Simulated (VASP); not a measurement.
# Gap, carriers and strain in HfO2, part 3 of 8

Wanted: where the band edges of HfO2 lie, how heavy the carriers are and how strain moves the gap. The start is a cell from a database of measured crystal structures.

VASP 6.6.1, plane waves and PAW; the level of theory is named at each step.

Still holding for the runs below: LASPH is switched on together with spin-orbit coupling, so the change from the scalar run holds both.

So far, least gap on mesh and path (eV): step 3 (bands on a dense mesh, LDA) 3.52; step 5 (bands with spin-orbit coupling, LDA, spin-orbit coupling) 3.51.

## 6. Effective masses with spin-orbit coupling

Level of this step: LDA, spin-orbit coupling; plane waves and PAW (Hf_pv, O) (VASP).

The masses are taken again with the coupling, at the edges of the step before.

Input file INCAR:

```
SYSTEM = HfO2
PREC = Accurate
ENCUT = 520
EDIFF = 1E-08
NELM = 100
ISMEAR = 0
SIGMA = 0.02
LREAL = .FALSE.
ALGO = Normal
GGA = CA
LNONCOLLINEAR = .TRUE.
MAGMOM = 0 0 0 0 0 0 0 0 0
NBANDS = 34
GGA_COMPAT = .FALSE.
LASPH = .TRUE.
LSORBIT = .TRUE.
LMAXMIX = 4
LORBIT = 11
LWAVE = .FALSE.
LCHARG = .FALSE.
KPAR = 4
```

Input file POSCAR:

```
HfO2
1.0
    0.0000000000      2.5575000000      2.5575000000
    2.5575000000      0.0000000000      2.5575000000
    2.5575000000      2.5575000000      0.0000000000
Hf O
1 2
Direct
    0.0000000000      0.0000000000      0.0000000000
    0.2500000000      0.2500000000      0.2500000000
    0.7500000000      0.7500000000      0.7500000000
```

Input file KPOINTS:

```
Automatic mesh
0
Gamma
10 10 10
0 0 0
```

Input file KPOINTS_OPT:

```
points round the band edges
26
Reciprocal
  0.5000000000   0.5000000000   0.0000000000 1
  0.5000000000   0.5000000000   0.0000000000 1
  0.5000000000   0.4967436899  -0.0032563101 1
  0.5000000000   0.5032563101   0.0032563101 1
  0.4967436899   0.5000000000  -0.0032563101 1
  0.5032563101   0.5000000000   0.0032563101 1
  0.4967436899   0.4967436899   0.0000000000 1
  0.5032563101   0.5032563101   0.0000000000 1
  0.5000000000   0.4877888370  -0.0122111630 1
  0.5000000000   0.5122111630   0.0122111630 1
  0.4877888370   0.5000000000  -0.0122111630 1
  0.5122111630   0.5000000000   0.0122111630 1
  0.4877888370   0.4877888370   0.0000000000 1
  0.5122111630   0.5122111630   0.0000000000 1
  0.5000000000   0.4967436899  -0.0032563101 1
  0.5000000000   0.5032563101   0.0032563101 1
  0.4967436899   0.5000000000  -0.0032563101 1
  0.5032563101   0.5000000000   0.0032563101 1
  0.4967436899   0.4967436899   0.0000000000 1
  0.5032563101   0.5032563101   0.0000000000 1
  0.5000000000   0.4877888370  -0.0122111630 1
  0.5000000000   0.5122111630   0.0122111630 1
  0.4877888370   0.5000000000  -0.0122111630 1
  0.5122111630   0.5000000000   0.0122111630 1
  0.4877888370   0.4877888370   0.0000000000 1
  0.5122111630   0.5122111630   0.0000000000 1
```

Potentials, in the order of the species: Hf_pv and O (LDA family, release 64).

Run with:

```
$ mpirun -np 4 vasp_ncl
```

Log:

```text
[... set-up lines as in an earlier step ...]
 entering main loop
       N       E                     dE             d eps       ncg     rms          rms(c)
[... 12 cycles as in an earlier step ...]
DAV:  13    -0.335569157285E+02   -0.10105E-05   -0.63231E-06  3420   0.217E-02    0.494E-02
DAV:  14    -0.335569154098E+02    0.31876E-06   -0.13392E-06  3434   0.103E-02    0.749E-03
DAV:  15    -0.335569154422E+02   -0.32450E-07   -0.99803E-08  4136   0.254E-03    0.532E-03
DAV:  16    -0.335569154403E+02    0.18758E-08   -0.23902E-09  2288   0.361E-04
   1 F= -.33556915E+02 E0= -.33556915E+02  d E =-.583694E-28  mag=     0.0000     0.0000    -0.0000
 Start KPOINTS_OPT (optional k-point list driver)
k-point batch [1-26\26]
       N       E                     dE             ncg
DAV:   1    -0.128381999985E+04   -0.23659E+05     1768
DAV:   2    -0.477914355214E+04   -0.34953E+04     2162
DAV:   3    -0.495982101311E+04   -0.18068E+03     2162
DAV:   4    -0.496223040374E+04   -0.24094E+01     2152
DAV:   5    -0.496227205647E+04   -0.41653E-01     2184
DAV:   6    -0.496227346792E+04   -0.14115E-02     2248
DAV:   7    -0.496227348573E+04   -0.17809E-04     2160
DAV:   8    -0.496227348628E+04   -0.54625E-06     2232
DAV:   9    -0.496227348630E+04   -0.23134E-07     1608
DAV:  10    -0.496227348630E+04   -0.92041E-09     1352
```

It took 22 s on 4 MPI ranks of Intel Xeon 6975P-C (Granite Rapids), shared host; peak memory 1.2 GiB; 86 s of CPU time.

OUTCAR, selected parts (step 6):

```text
   NELECT =      22.0000    total number of electrons

 E-fermi :   3.9674

 k-point     1 :       0.0000    0.0000    0.0000
  band No.  band energies     occupation
    ...
     18       3.1263      1.00000
     19       3.2699      1.00000
     20       3.2699      1.00000
     21       3.2699      1.00000
     22       3.2699      1.00000
     23       7.4184      0.00000
     24       7.4184      0.00000
     25       7.4184      0.00000
     26       7.4184      0.00000
     27       9.2998      0.00000
    ...

  Total       -4.0020361     -4.0020361     -4.0020361      0.0000000      0.0000000     -0.0000000
  in kB     -191.6525779   -191.6525779   -191.6525779      0.0000000      0.0000000     -0.0000000
  external PRESSURE =    -191.6525779 kB  Pullay stress =       0.0000000 kB

 POSITION                                       TOTAL-FORCE (eV/Angst)
 -----------------------------------------------------------------------------------
      0.00000      0.00000      0.00000        -0.000000      0.000000      0.000000
      1.27875      1.27875      1.27875         0.000000      0.000000      0.000000
      3.83625      3.83625      3.83625        -0.000000     -0.000000     -0.000000
 -----------------------------------------------------------------------------------
    total drift:                                0.000000      0.000000      0.000000

  FREE ENERGIE OF THE ION-ELECTRON SYSTEM (eV)
  ---------------------------------------------------
  free  energy   TOTEN  =       -33.5569154403 eV

  energy  without entropy=      -33.5569154403  energy(sigma->0) =      -33.55691544

 Spin-Orbit-Coupling matrix elements
 Ion:    1  E_soc:     -1.2804833
 Ion:    2  E_soc:     -0.0005487
 Ion:    3  E_soc:     -0.0005487

 magnetization (x)
# of ion       s       p       d       tot
------------------------------------------
    1       -0.000   0.000  -0.000  -0.000
    2        0.000   0.000   0.000   0.000
    3        0.000  -0.000   0.000  -0.000
--------------------------------------------------
tot          0.000   0.000  -0.000   0.000

 magnetization (y)
# of ion       s       p       d       tot
------------------------------------------
    1        0.000   0.000   0.000   0.000
    2        0.000   0.000   0.000   0.000
    3        0.000   0.000   0.000   0.000
--------------------------------------------------
tot          0.000   0.000   0.000   0.000

 magnetization (z)
# of ion       s       p       d       tot
------------------------------------------
    1        0.000   0.000   0.000   0.000
    2        0.000   0.000   0.000   0.000
    3        0.000  -0.000   0.000  -0.000
--------------------------------------------------
tot          0.000  -0.000   0.000  -0.000

[... 9 parts as in an earlier step ...]

[... 8 further parts left out ...]
```

Numbers from this step:

```yaml
scf_cycles: 16
fermi_energy: 3.967 eV
pressure: -19.17 GPa
```

The spin moment in the PAW sphere vanishes on all atoms.

On-site spin-orbit energy by atom:

| atom | on-site spin-orbit energy (eV) |
| --- | --- |
| Hf1 | -1.28 |
| O2 | 0.00 |
| O3 | 0.00 |

Central differences; holes have negative curvature. Effective masses along the Cartesian axes:

| edge | band from the gap | direction | step (Å⁻¹) | mass (electron masses) |
| --- | --- | --- | --- | --- |
| VBM | -1 | x | 0.008 | -3.138 |
| VBM | -2 | x | 0.008 | -3.138 |
| VBM | -1 | y | 0.008 | -3.138 |
| VBM | -2 | y | 0.008 | -3.138 |
| VBM | -1 | z | 0.008 | -0.2817 |
| VBM | -2 | z | 0.008 | -0.2817 |
| VBM | -1 | x | 0.03 | -3.143 |
| VBM | -2 | x | 0.03 | -3.143 |
| VBM | -1 | y | 0.03 | -3.143 |
| VBM | -2 | y | 0.03 | -3.143 |
| VBM | -1 | z | 0.03 | -0.2822 |
| VBM | -2 | z | 0.03 | -0.2822 |
| CBM | 1 | x | 0.008 | 0.7196 |
| CBM | 2 | x | 0.008 | 0.7196 |
| CBM | 1 | y | 0.008 | 0.7196 |
| CBM | 2 | y | 0.008 | 0.7196 |
| CBM | 1 | z | 0.008 | 1.202 |
| CBM | 2 | z | 0.008 | 1.202 |
| CBM | 1 | x | 0.03 | 0.721 |
| CBM | 2 | x | 0.03 | 0.721 |
| CBM | 1 | y | 0.03 | 0.721 |
| CBM | 2 | y | 0.03 | 0.721 |
| CBM | 1 | z | 0.03 | 1.204 |
| CBM | 2 | z | 0.03 | 1.204 |

(Part 3 of 8 ends here.)

[Lines on the potential files, build, host, timing and source positions are cut from VASP's logs without a mark.]

[Logs are printed without paths, hosts, clocks, repeated set-up lines and the standing remarks that a program may print on its own settings, such as how far it seeks lower states.]

[Hosts, paths, dates, database ids (printed as entryN), source tags and the programs' standing remarks are cut or masked in the printed files.]

[In band tables of VASP the shares of atoms and orbitals are scaled to a sum of 1 inside the atoms' spheres.]
